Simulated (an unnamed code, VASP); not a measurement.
## Gd2SO2 in two plane-wave programs

One calculation is typed for both programs; each brings its own data sets. How far apart do they land? The cell is taken from a series of runs on this material, whose earlier steps may have relaxed, scaled, displaced or heated it; both programs get it as it stands.

Main program and level: unnamed code; plane waves, with VASP 6.6.1 beside it; HSE06.

## Step 1: The structure

The structure is trigonal, space group P-3m1 (No. 164). The conventional cell has a = 3.851 Å, b = 3.851 Å, c = 6.664 Å, α = 90.00°, β = 90.00°, γ = 120.00°. Nearest to Gd lie 4 O at 2.33 to 2.40 Å and 3 S at 2.85 Å. Nearest to S lie 6 Gd at 2.85 Å. Nearest to O lie 4 Gd at 2.33 to 2.40 Å. Farther neighbours and most contacts between anions are not listed.

## Step 2: unnamed code: single point, HSE06

The unnamed code runs on its default PAW (the set named soft_2) files.

With cell and atoms fixed, the geometry can't cause a difference; cores, projectors, grids and the points listed under the comparison can.

File input.yaml:

```yaml
crystal:
  lattice:
    - [3.851, 0.0, 0.0]
    - [-1.9255, 3.33506383, 0.0]
    - [0.0, 0.0, 6.664]
  atoms:
    - { symbol: Gd, position: [0.3333333333, 0.6666666667, 0.732], spin: 7.0 }
    - { symbol: Gd, position: [0.6666666667, 0.3333333333, 0.268], spin: 7.0 }
    - { symbol: S, position: [0.0, 0.0, 0.0] }
    - { symbol: O, position: [0.6666666667, 0.3333333333, 0.628] }
    - { symbol: O, position: [0.3333333333, 0.6666666667, 0.372] }
magnetization:
  spin_polarized: true
kpoints:
  mp_grid: { grid: [4, 4, 2] }
scf:
  lower_state_search: "off"
  occupations: { method: fermi_dirac, width: 0.01 }
hamiltonian:
  xc: hse06
output:
  efg:
    contact_densities: true
    quadrupole_moments_barn: { Gd: 1.27, S: -0.0694, O: -0.02558 }
  forces: true
```

Command:

```
dft run input.yaml --threads 2 --pin off --max-ram 5120MiB --backend cpu --events-out ev --progress --plain --runs-dir out
```

Numbers of over 12 decimals in the logs are rounded to 6 here.

Output:

```text
Gd: output.efg is read without spin–orbit coupling, which moves field gradients at and beside such atoms by some per cent and up to a factor of two; PAW files take it under magnetization.noncollinear and magnetization.spin_orbit
Engine: dft, x86_64-unknown-linux-gnu
Pseudopotentials: kind: paw
Pseudopotential: Gd, paw, valence charge 18, recommended cutoff 420 eV (normal), Gd.paw
Pseudopotential: S, paw, valence charge 6, recommended cutoff 420 eV (normal), S.paw
Pseudopotential: O, paw, valence charge 6, recommended cutoff 420 eV (normal), O.paw
Functional definition: HSE06
  parameter a = 0.25
  parameter omega = 0.11/bohr
  exchange = pbe_x - a*pbe_x_sr(omega) + a*exact_x_sr(omega)
  correlation = pbe_c
Crystal: 5 atoms, lattice volume = 85.588 Å³
Basis set: ecut = 420 eV, 1655 PW (Γ), exchange–correlation on 54×54×90 points (8 copies of the dense FFT grid, shifted against one another)
Bands: 41, of which v1, the nominal top of the filled ones, is band 27 counted from 1 (26 counted from 0)
Symmetry: 12 space group operations
Space group: P-3m1 (ITA 164), of the structure as read, at distance tolerance 4.4e-5 Å
Magnetic group: BNS 164.85 (UNI 1315), of the structure as read, at distance tolerance 4.4e-5 Å
k-points: 8 of 32
Non-local potential: Gd, projectors of the file, l = 0: 3, l = 1: 2, l = 2: 2, l = 3: 3
Non-local potential: S, projectors of the file, l = 0: 2, l = 1: 2, l = 2: 2
Non-local potential: O, projectors of the file, l = 0: 2, l = 1: 2, l = 2: 1
PAW form: soft (Blöchl's): semilocal exchange-correlation on the pseudo side does not see the compensation charge
PAW frozen core: Gd, regenerated for the run's functional, and the local potential with it (the file was generated under x = pbe(κ = 0.804, μ = 0.219515), c = pbe(β = 0.066725))
PAW frozen core: S, regenerated for the run's functional, and the local potential with it (the file was generated under x = pbe(κ = 0.804, μ = 0.219515), c = pbe(β = 0.066725))
PAW frozen core: O, regenerated for the run's functional, and the local potential with it (the file was generated under x = pbe(κ = 0.804, μ = 0.219515), c = pbe(β = 0.066725))
PAW one-centre angular grid: Gd, 590 points (default); XC on 96 Gauss nodes
PAW one-centre angular grid: S, 110 points (default); XC on 64 Gauss nodes
PAW one-centre angular grid: O, 110 points (default); XC on 96 Gauss nodes
Initial density: superposition of atomic densities (chi_scale 0.1, normalization cell, long waves kept (reshape's long-wave potential 0.32 eV rms))
Starting moments: Σ|m| = 14 μB on 2 of 5 sites
Initial wavefunctions: pseudopotential atomic-orbital guess
Functional: x = pbe(κ = 0.804, μ = 0.219515), c = pbe(β = 0.066725), warm-up for x = pbe(κ = 0.804, μ = 0.219515) + 0.25 (exact − pbe) at short range (hse, ω = 0.207870 Å⁻¹), c = pbe(β = 0.066725); HSE06 as pw.x's `hse` composes it (authors' and Libxc's form: `xc: wpbeh`)
iter 1 solved again at ethr=4.24e-2 eV; its pass at ethr=1.00e-1 eV (dr2=2.29e1 eV) is discarded
SCF iter   1: F=—  HF=-20707.541940 eV  |F-HF|=—  |Δ(HF+E_count)|=         —  Δρ=2.24e-1 (↑2.24e-1 ↓1.89e-1)  dr2=2.29e1  dr2_m=3.03e1  M=13.937 μB ∫|m|=13.942 μB  β_m=1.00  ethr=4.24e-2  ⟨swp⟩=2.2  Hψ=3002  notcnv=0
preconditioner: auto → none  [insulator: Δε(μ)=0.142 eV  Ē_g=10.960 eV  σ=0.010 eV  W_gap=0.75  n_scr=22 (ndim 8)  ℏωp=28.4 eV  f_vac=0.000  D(μ)=2.49/eV (n_scr^D=22)]
SCF iter   2: F=—  HF=-20705.242784 eV  |F-HF|=—  |Δ(HF+E_count)|=    2.30e0  Δρ=1.07e-1 (↑4.35e-2 ↓1.07e-1)  dr2=1.17e1  dr2_m=2.79e0  M=14.000 μB ∫|m|=14.076 μB  β_m=1.00  ethr=4.23e-2  ⟨swp⟩=4.2  Hψ=1765  notcnv=0
SCF iter   3: F=—  HF=-20704.315193 eV  |F-HF|=—  |Δ(HF+E_count)|=   9.28e-1  Δρ=2.52e-2 (↑2.10e-2 ↓2.52e-2)  dr2=1.74e0  dr2_m=9.14e-3  M=14.000 μB ∫|m|=14.034 μB  β_m=1.00  ethr=2.18e-2  ⟨swp⟩=3.0  Hψ=1434  notcnv=0
SCF iter   4: F=—  HF=-20708.360888 eV  |F-HF|=—  |Δ(HF+E_count)|=    4.05e0  Δρ=2.01e-2 (↑1.38e-2 ↓2.01e-2)  dr2=9.34e-1  dr2_m=1.64e-2  M=14.000 μB ∫|m|=14.000 μB  β_m=0.30  ethr=3.22e-3  ⟨swp⟩=4.6  Hψ=2210  notcnv=0
iter 5 solved again at ethr=1.18e-4 eV; its pass at ethr=1.73e-3 eV (dr2=6.40e-2 eV) is discarded
SCF iter   5: F=—  HF=-20710.177231 eV  |F-HF|=—  |Δ(HF+E_count)|=    1.82e0  Δρ=6.37e-3 (↑3.45e-3 ↓6.37e-3)  dr2=6.87e-2  dr2_m=4.44e-3  M=14.000 μB ∫|m|=14.005 μB  β_m=1.00  ethr=1.18e-4  ⟨swp⟩=3.5  Hψ=3182  notcnv=0
SCF iter   6: F=—  HF=-20711.042057 eV  |F-HF|=—  |Δ(HF+E_count)|=   8.65e-1  Δρ=1.19e-3 (↑1.19e-3 ↓8.43e-4)  dr2=2.93e-3  dr2_m=2.96e-4  M=14.000 μB ∫|m|=14.002 μB  β_m=0.30  ethr=1.18e-4  ⟨swp⟩=3.6  Hψ=1673  notcnv=0
[...]
Frozen-core exchange: fock
SCF iter   1: F=—  HF=-20717.893828 eV  |F-HF|=—  |Δ(HF+E_count)|=         —  Δρ=1.03e-4 (↑1.03e-4 ↓9.77e-5)  dr2=3.42e-5  dr2_m=1.16e-6  M=14.000 μB ∫|m|=14.175 μB  β_m=0.30  ethr=4.98e-6  ⟨swp⟩=3.4  Hψ=1385  notcnv=0
preconditioner: auto → none  [insulator: Δε(μ)=4.309 eV  Ē_g=16.091 eV  σ=0.010 eV  W_gap=1.00  n_scr=22 (ndim 8)  ℏωp=28.4 eV  f_vac=0.033  D(μ)=0.00/eV (n_scr^D=0)]
SCF iter   2: F=—  HF=-20717.893849 eV  |F-HF|=—  |Δ(HF+E_count)|=   2.11e-5  Δρ=7.48e-5 (↑7.48e-5 ↓6.65e-5)  dr2=1.23e-5  dr2_m=1.05e-6  M=14.000 μB ∫|m|=14.175 μB  β_m=0.40  ethr=6.07e-8  ⟨swp⟩=4.7  Hψ=1948  notcnv=0
[...]
Residual-converged pass: ⟨swp⟩=3.8  Hψ=1425  notcnv=0  max |occ|·‖R‖ = 2.7e-7 eV (tolerance 2.7e-7 eV)  dr2=1.24e-10  dr2_m=1.24e-11  dr2_onsite=3.85e-11  max |Δocc| = 0.0e0
hybrid outer 2: dexx = +1.543e-5 eV, tail = 2.97e-7 eV, Δε = 1.31e-2 eV (about 4.31e-4 eV left of the loop's levels), ΔF = 7.63e-3 eV/Å (tail 2.00e-3)
Exchange kernel: α = 0.2500, screened, ω = 0.2079 Å⁻¹, Wigner–Seitz truncation, v(0) = 1019.3608 eV·Å³, q-mesh 4×4×2, nearest image of the exchange supercell L = 13.33 Å, pair-density grid 18×18×32, without the augmentation charges, whose exchange is taken in its separable form by FFT convolution over the k-point mesh (sized by the pseudopotential files, 24×24×45 at the most), smooth part of the exact exchange by density-matrix convolution
Frozen-core exchange: fock
SCF iter   1: F=—  HF=-20717.893846 eV  |F-HF|=—  |Δ(HF+E_count)|=         —  Δρ=1.98e-6 (↑1.98e-6 ↓1.38e-6)  dr2=3.30e-9  dr2_m=1.80e-9  M=14.000 μB ∫|m|=14.175 μB  β_m=0.30  ethr=2.75e-9  ⟨swp⟩=5.7  Hψ=1486  notcnv=0
preconditioner: auto → none  [insulator: Δε(μ)=4.313 eV  Ē_g=16.093 eV  σ=0.010 eV  W_gap=1.00  n_scr=22 (ndim 8)  ℏωp=28.4 eV  f_vac=0.033  D(μ)=0.00/eV (n_scr^D=0)]
SCF iter   2: F=—  HF=-20717.893846 eV  |F-HF|=—  |Δ(HF+E_count)|=   1.13e-8  Δρ=2.00e-6 (↑2.00e-6 ↓1.15e-6)  dr2=1.42e-9  dr2_m=1.68e-9  M=14.000 μB ∫|m|=14.175 μB  β_m=0.50  ethr=4.98e-12  ⟨swp⟩=5.2  Hψ=2054  notcnv=0
SCF iter   3: F=—  HF=-20717.893846 eV  |F-HF|=—  |Δ(HF+E_count)|=  6.22e-10  Δρ=5.68e-7 (↑5.68e-7 ↓4.96e-7)  dr2=3.55e-10  dr2_m=1.10e-10  M=14.000 μB ∫|m|=14.175 μB  β_m=0.54  ethr=2.50e-12  ⟨swp⟩=4.5  Hψ=1736  notcnv=0
SCF iter   4: F=-20717.893846 eV  HF=-20717.893846 eV  |F-HF|=1.82e-11  |Δ(HF+E_count)|=  2.18e-11  Δρ=2.49e-7 (↑2.00e-7 ↓2.49e-7)  dr2=4.41e-11  dr2_m=3.16e-11  M=14.000 μB ∫|m|=14.175 μB  ethr=1.00e-12  ⟨swp⟩=3.6  Hψ=1344  notcnv=0
SCF 4 converged in 4 iterations: F = -20717.893846 eV  dr2 = 4.41e-11
  Residual-converged pass: ⟨swp⟩=3.8  Hψ=1441  notcnv=0  max |occ|·‖R‖ = 2.7e-7 eV (tolerance 2.7e-7 eV)  dr2=5.00e-11  dr2_m=3.14e-11  dr2_onsite=3.00e-11  max |Δocc| = 0.0e0
hybrid outer 3: dexx = +8.450e-9 eV, tail = 4.11e-10 eV, Δε = 1.53e-4 eV (about 9.27e-6 eV left of the loop's levels), ΔF = 1.30e-4 eV/Å (tail 1.82e-4)
this state was not tested for a lower state beside it, because the functional holds exact exchange (a hybrid, or Hartree-Fock), whose exchange loop this test does not read (fock_operator); the stability check (scf.self_checks: high) cannot read this state: a pseudopotential is PAW: the check reads norm-conserving sets alone
hybrid SCF converged: 3 outer / 19 inner (+10 warm-up), last move |dexx| = 8.45e-9 eV, tail = 4.11e-10 eV
Magnetization: 14.0000 μB (34.0000 up, 20.0000 down)
Absolute magnetization: 14.1748 μB (∫|ρ↑−ρ↓|, with the PAW one-centre terms)
Spin contamination: 0.0158 ħ² per cell (⟨S²⟩ above its minimum at these occupations)
Per-site moments (μB) at R_I (Å): [(6.884946, 0.960667), (6.884946, 0.960667), (-0.024257, 1.176386), (-0.028596, 0.960667), (-0.028596, 0.960667)]
Free energy (F): -20717.893846 eV
Frozen-core exchange: fock
Harris-Foulkes:  -20717.893846 eV  (|F-HF|=1.82e-11)
Internal energy: -20717.893846 eV  (E = F + TS)
E sigma→0 (E₀):  -20717.893846 eV
Fermi energy:    12.117746 eV
--- Per-component energies (eV) ---
  E_band       = -84.639290
  E_kinetic    = 1264.392479
  E_local      = -4919.563791  (includes V_loc(G=0)·N_el)
  E_nonlocal   = 695.061822
  E_hartree    = 2024.803081
  E_xc         = -571.678972
  E_vxc        = -625.270582  (∫ρ·V_xc dr)
  E_exx        = -167.612041  (= α·E_x^exact, valence–valence)
  E_paw        = -13793.331269  (= ΣΔE_a)
  E_vpaw       = -213.646057  (= ΣTr[D̂ρ^β])
  E_aug_tail   = 0.004819  (compensation charges beyond the density's cutoff)
  E_ewald      = -5250.695034
  E_core_change = 0.725060  (= ΣΔE_core)
  E_smearing   = -0.000000  (= −TS)
  E_closure    = 0.000001  (closes the sum)
  Σ components = -20717.893846   (vs F -20717.893846, Δ=0.00e0)
--- Forces (eV/Å), atoms counted from 1 ---
  atom   1  Gd    -0.00000000     0.00000000    -2.02899566
  atom   2  Gd     0.00000000    -0.00000000     2.02899566
  atom   3  S     -0.00000000     0.00000000     0.00000000
  atom   4  O      0.00000000    -0.00000000     0.51315041
  atom   5  O     -0.00000000     0.00000000    -0.51315041
  max |Σ_I F_I| component: 1.39e-17 eV/Å
--- PAW observables at the nuclei: V_zz in 10²¹ V/m², potentials from the cell's mean, atoms counted from 1 ---
  atom   1  Gd V_zz =    +4.287100   η = 0.0000   by run symmetry: allowed   C_q = +131.6502 MHz
            electrostatic potential = -11777.569467 V   contact ρ = 3975171.885645 e/Å³   contact ρ_s (e/Å³): all electrons +4.563062, valence +78.339377
  atom   2  Gd V_zz =    +4.287100   η = 0.0000   by run symmetry: allowed   C_q = +131.6502 MHz
            electrostatic potential = -11777.569467 V   contact ρ = 3975171.885645 e/Å³   contact ρ_s (e/Å³): all electrons +4.563062, valence +78.339377
  atom   3  S  V_zz =    -0.115237   η = 0.0000   by run symmetry: allowed   C_q = +0.1934 MHz
            electrostatic potential = -1639.158904 V   contact ρ = 19741.437429 e/Å³   contact ρ_s (e/Å³): all electrons -0.276114, valence -0.278486
  atom   4  O  V_zz =    -0.592130   η = 0.0000   by run symmetry: allowed   C_q = +0.3662 MHz
            electrostatic potential = -628.377512 V   contact ρ = 2153.094438 e/Å³   contact ρ_s (e/Å³): all electrons -0.197129, valence -0.244130
  atom   5  O  V_zz =    -0.592130   η = 0.0000   by run symmetry: allowed   C_q = +0.3662 MHz
            electrostatic potential = -628.377512 V   contact ρ = 2153.094438 e/Å³   contact ρ_s (e/Å³): all electrons -0.197129, valence -0.244130
--- Band table (eV; the first three rows and the last of 16) ---
  k-point 0 ↑: bands = [... 23 lower, 5.0852, 5.0866, 6.8849, 6.9932, 6.9932, 7.0739, 7.2755, 7.2755, ... 5 higher]
  k-point 1 ↑: bands = [... 23 lower, 5.0864, 5.1232, 6.2334, 6.6322, 6.6322, 7.6461, 7.6461, 8.5861, ... 5 higher]
  k-point 2 ↑: bands = [... 23 lower, 5.0723, 5.0751, 6.1170, 6.9912, 7.1813, 7.7222, 7.9180, 8.0943, ... 5 higher]
  k-point 7 ↓: bands = [... 23 lower, 16.7873, 16.8949, 16.9042, 16.9510, 17.0236, 17.0621, 17.0717, 17.1542, ... 5 higher]
  guard bands above this table: 5 of the run's 41 bands. The solve was not asked for them (output.publish_guard_bands: true or output.eigenvalues: true publishes all)
```

It took 30 s on 2 threads of Intel Xeon Platinum 8488C (Sapphire Rapids), shared host; peak memory 1.1 GiB.

[end of part 1 of 2]

[Lines on the potential files, build, host, timing and source positions are cut from VASP's logs without a mark.]

[Logs are printed without paths, hosts, clocks, repeated set-up lines and the standing remarks that a program may print on its own settings, such as how far it seeks lower states.]

[Hosts, paths, dates, database ids (printed as entryN), source tags and the programs' standing remarks are cut or masked in the printed files.]

[VASP runs that did not converge can be left out without a line of their own.]
